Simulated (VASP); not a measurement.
**What goes wrong when SbAs is relaxed with a bad input**

Some relaxations of SbAs get a fault in the input on purpose. Which of them show, and how? The starting structure is a computed structure from the Materials Project.

Calculated with VASP 6.6.1; Kohn-Sham DFT with plane waves and PAW; PBEsol.

## 1. The structure

The structure is trigonal, space group R3m (No. 160). Conventional cell: a = 4.065 Å, b = 4.065 Å, c = 11.150 Å, α = 90.00°, β = 90.00°, γ = 120.00°. Nearest to Sb lie 6 As at 2.73 to 3.30 Å. Nearest to As lie 6 Sb at 2.73 to 3.30 Å. Farther neighbours are not listed.

As a file:

```xyz
2
Lattice="2.0327 1.1736 3.7166 -2.0327 1.1736 3.7166 0.0000 -2.3472 3.7166" Properties=species:S:1:pos:R:3 pbc="T T T"
Sb    0.0000    0.0000    8.5954
As    0.0000    0.0000    2.5544
```

## 2. Reference relaxation

This run starts from the cell of an earlier relaxation, which isn't shown; the restart sets up the plane waves anew.

File INCAR:

```
SYSTEM = SbAs
PREC = Accurate
ENCUT = 450
EDIFF = 1E-06
NELM = 100
ISMEAR = 0
SIGMA = 0.03
LREAL = .FALSE.
ALGO = Normal
GGA = PS
LORBIT = 11
LWAVE = .FALSE.
LCHARG = .FALSE.
KPAR = 2
IBRION = 2
NSW = 50
ISIF = 3
EDIFFG = -0.01
```

File POSCAR:

```
SbAs
1.0
    2.0265770393      1.1700447992      3.5425629703
   -2.0265770393      1.1700447992      3.5425629703
    0.0000000000     -2.3400895983      3.5425629703
Sb As
1 1
Direct
    0.7671567902      0.7671567902      0.7671567902
    0.2328452098      0.2328452098      0.2328452098
```

File KPOINTS:

```
Automatic mesh
0
Gamma
6 6 6
0 0 0
```

PAW data sets: Sb and As (PBE family, release 64).

On the command line:

```
$ mpirun -np 2 vasp_std
```

The log of the run:

```text
[banner, memory and clock lines left out]
running    2 mpi-ranks, on    1 nodes
 distrk:  each k-point on    1 cores,    2 groups
 distr:  one band on    1 cores,    1 groups

 POSCAR found type information on POSCAR SbAs
 POSCAR found :  2 types and       2 ions
|                                                                             |
|               ----> ADVICE to this user running VASP <----                  |
|                                                                             |
|     You enforced a specific xc type in the INCAR file but a different       |
|     [... a line on the potential file left out ...]
|     I HOPE YOU KNOW WHAT YOU ARE DOING!                                     |
|                                                                             |

 LDA part: xc-table for (Slater+PW92), standard interpolation
 POSCAR, INCAR and KPOINTS ok, starting setup
 FFT: planning ... GRIDC
 FFT: planning ... GRID_SOFT
 FFT: planning ... GRID
 WAVECAR not read
 entering main loop
       N       E                     dE             d eps       ncg     rms          rms(c)
DAV:   1     0.315803998199E+02    0.31580E+02   -0.37607E+03   576   0.807E+02
DAV:   2    -0.836388424276E+01   -0.39944E+02   -0.38998E+02   824   0.123E+02
DAV:   3    -0.978491326456E+01   -0.14210E+01   -0.14160E+01   673   0.283E+01
DAV:   4    -0.979481615482E+01   -0.99029E-02   -0.99007E-02   748   0.275E+00
DAV:   5    -0.979488132104E+01   -0.65166E-04   -0.65165E-04   647   0.208E-01    0.313E+00
DAV:   6    -0.973034260863E+01    0.64539E-01   -0.22036E-01   629   0.197E+00    0.191E+00
DAV:   7    -0.972428877143E+01    0.60538E-02   -0.32162E-02   648   0.105E+00    0.638E-01
DAV:   8    -0.972287186926E+01    0.14169E-02   -0.38941E-03   588   0.355E-01    0.914E-02
DAV:   9    -0.972284726163E+01    0.24608E-04   -0.56254E-04   627   0.157E-01    0.452E-02
DAV:  10    -0.972284780910E+01   -0.54748E-06   -0.25731E-05   631   0.394E-02    0.225E-02
DAV:  11    -0.972284694915E+01    0.85995E-06   -0.17699E-05   607   0.203E-02    0.386E-03
DAV:  12    -0.972284670727E+01    0.24188E-06   -0.15415E-06   300   0.877E-03
   1 F= -.97228467E+01 E0= -.97226116E+01  d E =-.972285E+01
 curvature:   0.00 expect dE= 0.000E+00 dE for cont linesearch  0.000E+00
 trial: gam= 0.00000 g(F)=  0.802E-06 g(S)=  0.117E-04 ort = 0.000E+00 (trialstep = 0.100E+01)
 search vector abs. value=  0.125E-04
 reached required accuracy - stopping structural energy minimisation
```

Run time: 7 s. Hardware: 2 MPI ranks of Intel Xeon Platinum 8375C at 2.90GHz (Ice Lake), shared host; peak memory 0.32 GiB.

The logs omit lines about the potential files and the build; timing stands in the text.

OUTCAR, selected parts (step 2):

```text
ion  position               nearest neighbor table
   1  0.767  0.767  0.767-   2 2.73   2 2.73   2 2.73   2 3.17   2 3.17   2 3.17
   2  0.233  0.233  0.233-   1 2.73   1 2.73   1 2.73   1 3.17   1 3.17   1 3.17

  LATTYP: Found a trigonal (rhomboedric) cell.
 ALAT       =     4.2456768279
 COS(alpha) =     0.5443174852

 Subroutine GETGRP returns: Found  6 space group operations
 (whereof  6 operations were pure point group operations)

The static configuration has the point symmetry C_3v.

 Found     32 irreducible k-points:

   k-points           NKPTS =     32   k-points in BZ     NKDIM =     32   number of bands    NBANDS=      9

   dimension x,y,z NGX =    30 NGY =   30 NGZ =   30
   dimension x,y,z NGXF=    60 NGYF=   60 NGZF=   60

   ENCUT  =  450.0 eV  33.07 Ry    5.75 a.u.   7.34  7.34  7.34*2*pi/ulx,y,z

   NELECT =      10.0000    total number of electrons

 k-points in reciprocal lattice and weights: Automatic mesh
   0.00000000  0.00000000  0.00000000       0.005
   0.16666667  0.00000000  0.00000000       0.028
   0.33333333  0.00000000  0.00000000       0.028
   0.50000000  0.00000000  0.00000000       0.014
   0.16666667  0.16666667  0.00000000       0.028
   0.33333333  0.16666667  0.00000000       0.056
   0.50000000  0.16666667 -0.00000000       0.056
  -0.33333333  0.16666667  0.00000000       0.056
  -0.16666667  0.16666667  0.00000000       0.028
[...]
-0.33333333  0.50000000  0.33333333       0.028
   0.50000000  0.50000000  0.50000000       0.005

 average (electrostatic) potential at core
       1 -86.3506       2 -48.2412

 E-fermi :   6.6378

 k-point     1 :       0.0000    0.0000    0.0000
  band No.  band energies     occupation
      1      -7.2625      2.00000
      2       1.4157      2.00000
      3       4.4211      2.00000
      4       4.6949      2.00000
      5       4.6949      2.00000
      6       8.9292      0.00000
      7       9.7059      0.00000
      8       9.7059      0.00000
      9      12.3044      0.00000

 k-point     2 :       0.1667    0.0000    0.0000
  band No.  band energies     occupation
      1      -6.9324      2.00000
      2       0.1869      2.00000
      3       4.4440      2.00000
      4       4.6087      2.00000
      5       5.1229      2.00000
      6       8.6293      0.00000
      7       8.9110      0.00000
      8       8.9821      0.00000
      9      11.6391      0.00000

 k-point     3 :       0.3333    0.0000    0.0000
  band No.  band energies     occupation
      1      -5.9800      2.00000
      2      -1.9782      2.00000
      3       4.4814      2.00000
      4       4.4978      2.00000
      5       5.6692      2.00000
      6       7.3896      0.00000
      7       7.6230      0.00000
      8       7.8047      0.00000
      9      12.8099      0.00000

  Total        0.0071309      0.0071309     -0.0195394      0.0000000     -0.0000000      0.0000000
  in kB        0.2266840      0.2266840     -0.6211368      0.0000000     -0.0000000      0.0000000
  external PRESSURE =      -0.0559230 kB  Pullay stress =       0.0000000 kB

  energy-cutoff  :      450.00
  volume of cell :       50.40
      direct lattice vectors                 reciprocal lattice vectors
     2.026577039  1.170044799  3.542562970     0.246721437  0.142444688  0.094093834
    -2.026577039  1.170044799  3.542562970    -0.246721437  0.142444688  0.094093834
     0.000000000 -2.340089598  3.542562970     0.000000000 -0.284889377  0.094093834

 POSITION                                       TOTAL-FORCE (eV/Angst)
 -----------------------------------------------------------------------------------
      0.00000      0.00000      8.15310         0.000000      0.000000      0.002883
      0.00000      0.00000      2.47461         0.000000     -0.000000     -0.002883
 -----------------------------------------------------------------------------------
    total drift:                                0.000000      0.000000     -0.000078

  FREE ENERGIE OF THE ION-ELECTRON SYSTEM (eV)
  ---------------------------------------------------
  free  energy   TOTEN  =        -9.7228467073 eV

  energy  without entropy=       -9.7223765493  energy(sigma->0) =       -9.72261163

 reached required accuracy - stopping structural energy minimisation

 total charge
# of ion       s       p       d       tot
------------------------------------------
    1        1.227   1.100   0.046   2.373
    2        1.297   1.378   0.038   2.714
--------------------------------------------------
tot          2.525   2.478   0.083   5.086

[... 3 further parts left out ...]
```

The run shows no gap at this level; if that holds and bands cross the Fermi level widely, this k-mesh is coarse for it. The PAW data sets were made with PBE, which is usual practice but a small mismatch for other functionals. The run keeps the 6 symmetry operations of its start, so it cannot find a distortion of lower symmetry.

The reference relaxation ends at 25.200 Å³ an atom.

## 3. Relaxation with too few electronic steps

A slip made on purpose: too few electronic steps. Against step 2 the input has NELM = 4 (also changed: NSW).

INCAR: that of step 2 with these lines changed.

```diff
@@ -4,3 +4,3 @@
 EDIFF = 1E-06
-NELM = 100
+NELM = 4
 ISMEAR = 0
@@ -15,3 +15,3 @@
 IBRION = 2
-NSW = 50
+NSW = 30
 ISIF = 3
```

File POSCAR:

```
SbAs
1.0
    2.0327141219      1.1735880455      3.7165943000
   -2.0327141219      1.1735880455      3.7165943000
    0.0000000000     -2.3471760909      3.7165943000
Sb As
1 1
Direct
    0.7709015900      0.7709015900      0.7709015900
    0.2291004100      0.2291004100      0.2291004100
```

KPOINTS is that of step 2.

On the command line:

```
$ mpirun -np 2 vasp_std
```

The log of the run:

```text
[banner, memory and clock lines left out]
running    2 mpi-ranks, on    1 nodes
[...]
[... a notice as in an earlier step ...]

 LDA part: xc-table for (Slater+PW92), standard interpolation
 POSCAR, INCAR and KPOINTS ok, starting setup
[...]
entering main loop
       N       E                     dE             d eps       ncg     rms          rms(c)
DAV:   1     0.339703678274E+02    0.33970E+02   -0.36530E+03   576   0.794E+02
DAV:   2    -0.814582134703E+01   -0.42116E+02   -0.41270E+02   824   0.122E+02
DAV:   3    -0.975726672965E+01   -0.16114E+01   -0.16088E+01   686   0.296E+01
DAV:   4    -0.976982214792E+01   -0.12555E-01   -0.12553E-01   693   0.300E+00
|                                                                             |
|           W    W    AA    RRRRR   N    N  II  N    N   GGGG   !!!           |
|           W    W   A  A   R    R  NN   N  II  NN   N  G    G  !!!           |
|           W    W  A    A  R    R  N N  N  II  N N  N  G       !!!           |
[...]
|     The electronic self-consistency was not achieved in the given           |
[... from here on, the cycles between the ionic steps are left out ...]
   2 F= -.96984267E+01 E0= -.96981916E+01  d E =0.713954E-01
   3 F= -.96986479E+01 E0= -.96984127E+01  d E =0.711743E-01
   4 F= -.96989980E+01 E0= -.96987629E+01  d E =-.350188E-03
   5 F= -.97000058E+01 E0= -.96997707E+01  d E =-.135798E-02
[...]
|     The electronic self-consistency was not achieved in the given           |
   6 F= -.97018231E+01 E0= -.97015879E+01  d E =-.317526E-02
   7 F= -.97046300E+01 E0= -.97043934E+01  d E =-.598218E-02
   8 F= -.97066699E+01 E0= -.97063934E+01  d E =-.802205E-02
   9 F= -.97099483E+01 E0= -.97096881E+01  d E =-.327842E-02
  10 F= -.97170128E+01 E0= -.97167752E+01  d E =-.103429E-01
  11 F= -.97177159E+01 E0= -.97174808E+01  d E =-.110460E-01
  12 F= -.97196914E+01 E0= -.97194563E+01  d E =-.130215E-01
  13 F= -.97196889E+01 E0= -.97194538E+01  d E =-.130190E-01
  14 F= -.97203810E+01 E0= -.97201459E+01  d E =-.692043E-03
  15 F= -.97219760E+01 E0= -.97217410E+01  d E =-.228709E-02
  16 F= -.97229876E+01 E0= -.97227526E+01  d E =-.329870E-02
  17 F= -.97230213E+01 E0= -.97227862E+01  d E =-.333233E-02
[...]
reached required accuracy - stopping structural energy minimisation
```

Run time: 47 s. Hardware: 2 MPI ranks; peak memory 0.33 GiB; 92 s of CPU time.

Parts of OUTCAR (step 3):

```text
  Total       -0.0128190     -0.0128190     -0.0041909      0.0000000     -0.0000000      0.0000000
  in kB       -0.4075071     -0.4075071     -0.1332259      0.0000000     -0.0000000      0.0000000
  external PRESSURE =      -0.3160801 kB  Pullay stress =       0.0000000 kB

 POSITION                                       TOTAL-FORCE (eV/Angst)
 -----------------------------------------------------------------------------------
      0.00000      0.00000      8.14205         0.000000      0.000000      0.004071
      0.00000      0.00000      2.47171         0.000000     -0.000000     -0.004071
 -----------------------------------------------------------------------------------
    total drift:                               -0.000000      0.000000      0.000101

  FREE ENERGIE OF THE ION-ELECTRON SYSTEM (eV)
  ---------------------------------------------------
  free  energy   TOTEN  =        -9.7230212750 eV

  energy  without entropy=       -9.7225511170  energy(sigma->0) =       -9.72278620

[... 2 parts as in an earlier step ...]

[... 2 further parts left out ...]
[key lines of the parts left out:]
E-fermi :   6.6338
```

Logs of long relaxations may skip ionic steps without a mark.

With too few electronic steps the cell ends at 25.200 Å³ an atom, +0.00 % from the reference.

## 4. Relaxation with too few ionic steps

A slip made on purpose: too few ionic steps. Against step 2 the input has NSW = 2 (also changed: NELM).

INCAR: that of step 3 with these lines changed.

```diff
@@ -4,3 +4,3 @@
 EDIFF = 1E-06
-NELM = 4
+NELM = 60
 ISMEAR = 0
@@ -15,3 +15,3 @@
 IBRION = 2
-NSW = 30
+NSW = 2
 ISIF = 3
```

POSCAR is that of step 3.

KPOINTS is that of step 3.

On the command line:

```
$ mpirun -np 2 vasp_std
```

The log of the run:

```text
[... set-up lines as in an earlier step ...]
 entering main loop
       N       E                     dE             d eps       ncg     rms          rms(c)
[... 4 cycles as in an earlier step ...]
DAV:   5    -0.976990384669E+01   -0.81699E-04   -0.81698E-04   641   0.243E-01    0.303E+00
DAV:   6    -0.970511709472E+01    0.64787E-01   -0.22521E-01   655   0.197E+00    0.184E+00
DAV:   7    -0.969841983267E+01    0.66973E-02   -0.30727E-02   609   0.105E+00    0.624E-01
DAV:   8    -0.969686292898E+01    0.15569E-02   -0.38465E-03   592   0.358E-01    0.843E-02
DAV:   9    -0.969684404127E+01    0.18888E-04   -0.56824E-04   659   0.158E-01    0.437E-02
DAV:  10    -0.969684547722E+01   -0.14359E-05   -0.26485E-05   629   0.396E-02    0.210E-02
DAV:  11    -0.969684538781E+01    0.89407E-07   -0.17045E-05   610   0.201E-02    0.378E-03
DAV:  12    -0.969684515155E+01    0.23626E-06   -0.14497E-06   303   0.850E-03
   1 F= -.96968452E+01 E0= -.96966101E+01  d E =-.969685E+01
[...]
N       E                     dE             d eps       ncg     rms          rms(c)
DAV:   1    -0.973515764338E+01   -0.38312E-01   -0.85528E-01   608   0.521E+00    0.748E-01
DAV:   2    -0.971610976842E+01    0.19048E-01   -0.24821E-02   601   0.106E+00    0.405E-01
DAV:   3    -0.970814134930E+01    0.79684E-02   -0.18636E-02   606   0.750E-01    0.107E-01
DAV:   4    -0.970800424831E+01    0.13710E-03   -0.42420E-04   670   0.141E-01    0.726E-02
DAV:   5    -0.970797716043E+01    0.27088E-04   -0.52081E-05   644   0.476E-02    0.275E-02
DAV:   6    -0.970797619864E+01    0.96179E-06   -0.34230E-06   584   0.139E-02
   2 F= -.97079762E+01 E0= -.97077411E+01  d E =-.111310E-01
 trial-energy change:   -0.011131  1 .order   -0.010785   -0.024683    0.003113
 step:   0.8950(harm=  0.8880)  dis= 0.00457  next Energy=    -9.708139 (dE=-0.113E-01)
```

The job ended after 9.8 s (2 MPI ranks; peak memory 0.33 GiB).

From OUTCAR (step 4):

```text
  Total        0.3701342      0.3701342     -0.0856884      0.0000000     -0.0000000      0.0000000
  in kB       11.6028227     11.6028227     -2.6861259      0.0000000     -0.0000000      0.0000000
  external PRESSURE =       6.8398398 kB  Pullay stress =       0.0000000 kB

 POSITION                                       TOTAL-FORCE (eV/Angst)
 -----------------------------------------------------------------------------------
     -0.00000      0.00000      8.43052         0.000000     -0.000000     -0.305160
     -0.00000      0.00000      2.51193        -0.000000      0.000000      0.305160
 -----------------------------------------------------------------------------------
    total drift:                                0.000000      0.000000     -0.000113

  FREE ENERGIE OF THE ION-ELECTRON SYSTEM (eV)
  ---------------------------------------------------
  free  energy   TOTEN  =        -9.7079761986 eV

  energy  without entropy=       -9.7075060407  energy(sigma->0) =       -9.70774112

[... 1 part as in an earlier step ...]

[... 2 further parts left out ...]
[key lines of the parts left out:]
E-fermi :   6.5015
```

The relaxation used up its 2 ionic steps (NSW) before forces and stress met EDIFFG.

[end of part 1 of 2]

[Lines on the potential files, build, host, timing and source positions are cut from VASP's logs without a mark.]

[Logs are printed without paths, hosts, clocks, repeated set-up lines and the standing remarks that a program may print on its own settings, such as how far it seeks lower states.]

[Hosts, paths, dates, database ids (printed as entryN), source tags and the programs' standing remarks are cut or masked in the printed files.]
